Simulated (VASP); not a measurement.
# ZnAg (Pm-3m) in VASP: further runs

One crystal, ZnAg, is run at these levels: PBEsol; tasks: single point, relaxation of cell and atoms.

Program: VASP 6.6.1. These are calculated values, not measurements. Logs are shortened: lines on timing, memory, paths and dates and some standing lists are left out, and cuts for length are marked.

## 1. The structure

Symmetry: Pm-3m, No. 221, cubic system. The conventional cell has a = 3.117 Å, b = 3.117 Å, c = 3.117 Å, α = 90.00°, β = 90.00°, γ = 90.00°. Around Zn (site symmetry m-3m) lie 8 Ag at 2.70 Å. Around Ag (site symmetry m-3m) lie 8 Zn at 2.70 Å.

## 2. Single point, PBEsol

Input file INCAR:

```
PREC = Accurate
ENCUT = 520
EDIFF = 1E-7
ISMEAR = -1
SIGMA = 0.05
LREAL = F
LASPH = T
NELM = 100
ALGO = Normal
ISIF = 2
LWAVE = F
LCHARG = F
GGA = PS
NBANDS = 18
```

Input file KPOINTS:

```
Automatic mesh
0
Gamma
  14 14 14
```

Input file POSCAR:

```
ZnAg
1.0
    3.1165245857      0.0000000000      0.0000000000
    0.0000000000      3.1165245857      0.0000000000
    0.0000000000      0.0000000000      3.1165245857
Zn Ag
1 1
Direct
    0.5000000000      0.5000000000      0.5000000000
    0.0000000000      0.0000000000      0.0000000000
```

Potentials or basis: VASP PAW PBE potentials, release 64 (Zn, Ag).

Started as:

```bash
cat potpaw_PBE.64/Zn/POTCAR potpaw_PBE.64/Ag/POTCAR > POTCAR
mpirun -np 1 vasp_std > vasp.out
```

OUTCAR:

```text
PREC = Accurate
   ENCUT = 520
   EDIFF = 1E-7
   ISMEAR = -1
   LREAL = F
   LASPH = T
   NELM = 100
   ISIF = 2
   GGA = PS

 ion  position               nearest neighbor table
   1  0.500  0.500  0.500-   2 2.70   2 2.70   2 2.70   2 2.70   2 2.70   2 2.70   2 2.70   2 2.70

   2  0.000  0.000  0.000-   1 2.70   1 2.70   1 2.70   1 2.70   1 2.70   1 2.70   1 2.70   1 2.70

  LATTYP: Found a simple cubic cell.
 ALAT       =     3.1165245857

  Lattice vectors:

 A1 = (   3.1165245857,   0.0000000000,   0.0000000000)
 A2 = (   0.0000000000,   3.1165245857,   0.0000000000)
 A3 = (   0.0000000000,   0.0000000000,   3.1165245857)

Analysis of symmetry for initial positions (statically):
=====================================================================
 Subroutine PRICEL returns:
 Original cell was already a primitive cell.

 Routine SETGRP: Setting up the symmetry group for a
 simple cubic supercell.

 Subroutine GETGRP returns: Found 48 space group operations
 (whereof 48 operations were pure point group operations)
 out of a pool of 48 trial point group operations.

The static configuration has the point symmetry O_h .

Analysis of symmetry for dynamics (positions and initial velocities):
=====================================================================
 Subroutine PRICEL returns:
 Original cell was already a primitive cell.

 Routine SETGRP: Setting up the symmetry group for a
 simple cubic supercell.

 Subroutine GETGRP returns: Found 48 space group operations
 (whereof 48 operations were pure point group operations)
 out of a pool of 48 trial point group operations.

The dynamic configuration has the point symmetry O_h .

 Subroutine INISYM returns: Found 48 space group operations
 (whereof 48 operations are pure point group operations),
 and found     1 'primitive' translations

----------------------------------------------------------------------------------------

                                     Primitive cell

  volume of cell :      30.2699

  direct lattice vectors                    reciprocal lattice vectors
     3.116524586  0.000000000  0.000000000     0.320870243  0.000000000  0.000000000
     0.000000000  3.116524586  0.000000000     0.000000000  0.320870243  0.000000000
     0.000000000  0.000000000  3.116524586     0.000000000  0.000000000  0.320870243

  length of vectors
     3.116524586  3.116524586  3.116524586     0.320870243  0.320870243  0.320870243

  position of ions in fractional coordinates (direct lattice)
     0.500000000  0.500000000  0.500000000
     0.000000000  0.000000000  0.000000000

  ion indices of the primitive-cell ions
   primitive index   ion index
                 1           1
                 2           2

----------------------------------------------------------------------------------------

 KPOINTS: Automatic mesh

Automatic generation of k-mesh.
 Grid dimensions read from file:
 generate k-points for:   14   14   14

 Generating k-lattice:

  Cartesian coordinates                     Fractional coordinates (reciprocal lattice)
     0.022919303  0.000000000  0.000000000     0.071428571  0.000000000  0.000000000
     0.000000000  0.022919303  0.000000000     0.000000000  0.071428571  0.000000000
     0.000000000  0.000000000  0.022919303     0.000000000  0.000000000  0.071428571

  Length of vectors
     0.022919303  0.022919303  0.022919303

  Shift w.r.t. Gamma in fractional coordinates (k-lattice)
     0.000000000  0.000000000  0.000000000

 Subroutine IBZKPT returns following result:
 ===========================================

 Found    120 irreducible k-points:

 Following reciprocal coordinates:
            Coordinates               Weight
  0.000000  0.000000  0.000000      1.000000
  0.071429  0.000000  0.000000      6.000000
  0.142857  0.000000  0.000000      6.000000
  0.214286  0.000000  0.000000      6.000000
  0.285714  0.000000  0.000000      6.000000
  0.357143  0.000000  0.000000      6.000000
[... 16 lines left out ...]
  0.285714  0.214286  0.000000     24.000000
  0.357143  0.214286  0.000000     24.000000
 [... further k-points ...]
   k-points           NKPTS =    120   k-points in BZ     NKDIM =    120   number of bands    NBANDS=     18
   number of dos      NEDOS =    301   number of ions     NIONS =      2
   total plane-waves  NPLWV =  13824
   dimension x,y,z NGX =    24 NGY =   24 NGZ =   24
   dimension x,y,z NGXF=    48 NGYF=   48 NGZF=   48
   ions per type =               1   1
   NGX,Y,Z   is equivalent  to a cutoff of  12.80, 12.80, 12.80 a.u.
   NGXF,Y,Z  is equivalent  to a cutoff of  25.60, 25.60, 25.60 a.u.
 SYSTEM =  unknown system
   PREC   = accura    normal or accurate (medium, high low for compatibility)
   ISTART =      0    job   : 0-new  1-cont  2-samecut
   ICHARG =      2    charge: 1-file 2-atom 10-const
   ISPIN  =      1    spin polarized calculation?
   LNONCOLLINEAR =      F non collinear calculations
   LSORBIT =      F    spin-orbit coupling
   LASPH  =      T    aspherical Exc in radial PAW
   ENCUT  =  520.0 eV  38.22 Ry    6.18 a.u.   5.79  5.79  5.79*2*pi/ulx,y,z
   NELM   =    100;   NELMIN=  2; NELMDL= -5     # of ELM steps
   EDIFF  = 0.1E-06   stopping-criterion for ELM
   LREAL  =      F    real-space projection
   EDIFFG = 0.1E-05   stopping-criterion for IOM
   NSW    =      0    number of steps for IOM
   IBRION =     -1    ionic relax: 0-MD 1-quasi-New 2-CG
   NFREE  =      0    steps in history (QN), initial steepest desc. (CG)
   ISIF   =      2    stress and relaxation
   ISYM   =      2    0-nonsym 1-usesym 2-fastsym
   POTIM  = 0.5000    time-step for ionic-motion
   TEBEG  =    0.0;   TEEND  =   0.0 temperature during run
   PSTRESS=    0.0 pullay stress
   NELECT =      23.0000    total number of electrons
   NUPDOWN=      -1.0000    fix difference up-down
   EMIN   =  10.00;   EMAX   =-10.00  energy-range for DOS
   EFERMI =   0.00;   METHOD = LEGACY
   ISMEAR =    -1;   SIGMA  =   0.05  broadening in eV -4-tet -1-fermi 0-gaus
   EFERMI_NEDOS =   21; number of points for ismear=-14 and -15
   IALGO  =     38    algorithm
   IMIX   =      4    mixing-type and parameters
     AMIX     =   0.40;   BMIX     =  1.00
     AMIX_MAG =   1.60;   BMIX_MAG =  1.00
  volume/ion in A,a.u.               =      15.13       102.14
  Fermi-wavevector in a.u.,A,eV,Ry     =   1.493873  2.823010 30.363513  2.231655
  Thomas-Fermi vector in A             =   2.606218
   LORBIT       =      0    0 simple, 1 ext, 2 COOP (PROOUT), +10 PAW based schemes
   GGA     = PS    functional components
   LHFCALC =     F    Hartree Fock is set to
   AEXX    =    0.0000 exact exchange contribution
   IVDW    =     0    specifies the selected vdW correction
   LEPSILON=     F    determine dielectric tensor
   LRPA    =     F    only Hartree local field effects (RPA)
 non-spin polarized calculation
  energy-cutoff  :      520.00
  volume of cell :       30.27
 maximum number of plane-waves:       840
 NGX is ok and might be reduce to    24
   NGX = 11   NGY = 11   NGZ = 11

 number of electron      22.9999972 magnetization

 Free energy of the ion-electron system (eV)
  ---------------------------------------------------
  ext. energy  EPLUGINS =         0.00000000
  ---------------------------------------------------
  free energy    TOTEN  =        -5.02370593 eV

  energy without entropy =       -5.02071561  energy(sigma->0) =       -5.02221077

 E-fermi :   6.6402     XC(G=0): -12.4576

 val. band max:        6.5640707857   @ k =   0.5000   0.5000   0.2143
 cond. band min:       6.6663322307   @ k =   0.4286   0.3571   0.2143
 fundamental gap:      0.1022614450
 Fermi energy:         6.6401966148

 k-point     1 :       0.0000    0.0000    0.0000
  band No.  band energies     occupation
      1      -3.1830      2.00000
      2      -1.4427      2.00000
      3      -1.4427      2.00000
      4      -0.7722      2.00000
      5      -0.7722      2.00000
      6      -0.7722      2.00000
[... 10 lines left out ...]
     17      17.9332      0.00000
     18      26.0479      0.00000

 k-point     2 :       0.0714    0.0000    0.0000
  band No.  band energies     occupation
      1      -3.0962      2.00000
      2      -1.4245      2.00000
      3      -1.4174      2.00000
      4      -0.7736      2.00000
      5      -0.7736      2.00000
      6      -0.7648      2.00000
[... 10 lines left out ...]
     17      18.6103      0.00000
     18      25.6623      0.00000

 k-point     3 :       0.1429    0.0000    0.0000
  band No.  band energies     occupation
      1      -2.8395      2.00000
      2      -1.3722      2.00000
      3      -1.3458      2.00000
      4      -0.7771      2.00000
      5      -0.7771      2.00000
      6      -0.7436      2.00000
[... 10 lines left out ...]
     17      20.4457      0.00000
     18      24.8437      0.00000

 k-point     4 :       0.2143    0.0000    0.0000
  band No.  band energies     occupation
      1      -2.4272      2.00000
      2      -1.2927      2.00000
      3      -1.2383      2.00000
      4      -0.7812      2.00000
      5      -0.7812      2.00000
      6      -0.7125      2.00000
[... 375 lines left out ...]
      4      -0.8915      2.00000
      5      -0.7073      2.00000
      6      -0.6855      2.00000
[... 10 lines left out ...]
     17      22.5597      0.00000
     18      23.3207      0.00000

 k-point    23 :       0.2857    0.2143    0.0000
  band No.  band energies     occupation
      1      -1.5459      2.00000
      2      -1.1652      2.00000
      3      -0.9478      2.00000
      4      -0.9188      2.00000
      5      -0.7130      2.00000
      6      -0.5298      2.00000
[... 10 lines left out ...]
     17      22.4932      0.00000
     18      22.6497      0.00000

 k-point    24 :       0.3571    0.2143    0.0000
  band No.  band energies     occupation
      1      -1.3609      2.00000
      2      -1.1477      2.00000
      3      -0.9282      2.00000
      4      -0.8631      2.00000
      5      -0.7575      2.00000
      6      -0.1735      2.00000
[... 10 lines left out ...]
     17      21.2802      0.00000
     18      21.7344      0.00000

 [... further k-points ...]
[... 5 lines left out ...]
  --------------------------------------------------------------------------------------
  -------------------------------------------------------------------------------------
  Total        0.0309866      0.0309866      0.0309866      0.0000000      0.0000000      0.0000000
  in kB        1.6401096      1.6401096      1.6401096      0.0000000      0.0000000      0.0000000
  external PRESSURE =       1.6401096 kB  Pullay stress =       0.0000000 kB

 VOLUME and BASIS-vectors are now :
 -----------------------------------------------------------------------------
  energy-cutoff  :      520.00
  volume of cell :       30.27
      direct lattice vectors                 reciprocal lattice vectors
     3.116524586  0.000000000  0.000000000     0.320870243  0.000000000  0.000000000
     0.000000000  3.116524586  0.000000000     0.000000000  0.320870243  0.000000000
     0.000000000  0.000000000  3.116524586     0.000000000  0.000000000  0.320870243

 POSITION                                       TOTAL-FORCE (eV/Angst)
 -----------------------------------------------------------------------------------
      1.55826      1.55826      1.55826         0.000000      0.000000      0.000000
      0.00000      0.00000      0.00000         0.000000      0.000000      0.000000
 -----------------------------------------------------------------------------------
    total drift:                                0.000000      0.000000     -0.000000

  FREE ENERGIE OF THE ION-ELECTRON SYSTEM (eV)
  ---------------------------------------------------
  free  energy   TOTEN  =        -5.0237059298 eV

  energy  without entropy=       -5.0207156087  energy(sigma->0) =       -5.02221077
```

Run time: 86 s. Hardware: 1 thread of AMD EPYC 7R13, shared host; peak memory 0.16 GiB.

What came out:

| Property | Result |
| --- | --- |
| Free energy | -5.0237 eV |
| Pressure | 0.2 GPa |
| Band gap on the k mesh | none (metal or under the smearing width) |

Levels at points of the mesh, in eV from the Fermi level:
| k point | band 10 | band 11 | band 12 | band 13 | band 14 | band 15 |
| --- | --- | --- | --- | --- | --- | --- |
| (0.00, 0.00, 0.00) | -4.42 | -4.42 | 5.36 | 5.36 | 5.36 | 10.75 |
| (0.50, 0.00, 0.00) | -5.30 | -4.57 | -2.68 | 10.75 | 10.75 | 11.00 |
| (0.50, 0.50, 0.00) | -4.04 | -1.80 | -1.80 | 1.56 | 2.31 | 10.98 |
| (0.50, 0.50, 0.50) | -4.01 | 1.77 | 4.10 | 4.10 | 4.10 | 4.83 |

Caveat: the PAW data sets were made with another functional, which shifts forces and pressure a little.

## 3. Relaxation of cell and atoms, PBEsol

This run uses another cell than the first one, of 15.72 Å³/atom, 1.038 times its volume.

Input file INCAR:

```
ALGO = Normal ; EDIFF = 1E-7
EDIFFG = -0.03 ; ENCUT = 600
GGA = PS ; IBRION = 2
ISIF = 8 ; ISMEAR = -1
LASPH = T ; LCHARG = F
LREAL = F ; LWAVE = F
NELM = 60 ; NSW = 80
PREC = Accurate ; SIGMA = 0.05
```

Input file KPOINTS:

```
k-points
0
Gamma
  14 14 14
```

Input file POSCAR:

```
ZnAg
1.0
    3.1560000000      0.0000000000      0.0000000000
    0.0000000000      3.1560000000      0.0000000000
    0.0000000000      0.0000000000      3.1560000000
Zn Ag
1 1
Direct
    0.5000000000      0.5000000000      0.5000000000
    0.0000000000      0.0000000000      0.0000000000
```

Potentials or basis: VASP PAW PBE potentials, release 64 (Zn, Ag).

Started as:

```bash
cat potpaw_PBE.64/Zn/POTCAR potpaw_PBE.64/Ag/POTCAR > POTCAR
mpirun -np 1 vasp_std > vasp.out
```

Wall time 5.2 min (1 thread of AMD EPYC 7R13, shared host); peak memory 0.2 GiB.

It converged, with:

```
Free energy                            : -5.0243 eV
Relaxed volume                         : 15.15 Å³/atom
Relaxed cell                           : a = 3.117 Å, b = 3.117 Å, c = 3.117 Å, α = 90.00°, β = 90.00°, γ = 90.00°
Space group after relaxing (to 0.05 Å) : Pm-3m (No. 221)
Energy gained by relaxing              : 7.1 meV/atom
Ionic steps                            : 3
Pressure after relaxing                : 0.0 GPa
Band gap on the k mesh                 : none (metal or under the smearing width)
```

Step by step:
```csv
step,energy change (eV),largest force (eV/Å),pressure (GPa),volume (Å³)
1,0.0000,0.0000,-3.76,31.43
2,-0.0109,0.0000,2.06,29.78
3,-0.0142,0.0000,0.03,30.29
```

Final structure:
```
CELL_PARAMETERS angstrom
3.11725 0.00000 0.00000
0.00000 3.11725 0.00000
0.00000 0.00000 3.11725
ATOMIC_POSITIONS crystal
Zn 0.50000 0.50000 0.50000
Ag 0.00000 0.00000 0.00000
```

Levels at points of the mesh, in eV from the Fermi level:
```tsv
k point	band 8	band 9	band 10	band 11	band 12	band 13	band 14	band 15
(0.00, 0.00, 0.00)	-5.61	-4.41	-4.41	-4.41	5.36	5.36	5.36	10.74
(0.50, 0.00, 0.00)	-5.33	-5.29	-5.29	-4.57	-2.68	10.74	10.74	11.00
(0.50, 0.50, 0.00)	-4.61	-4.61	-4.04	-1.80	-1.80	1.55	2.30	10.98
(0.50, 0.50, 0.50)	-6.45	-4.01	-4.01	1.77	4.10	4.10	4.10	4.82
```

Caveat: the PAW data sets were made with another functional, which shifts forces and pressure a little.

[end of part 1 of 2]
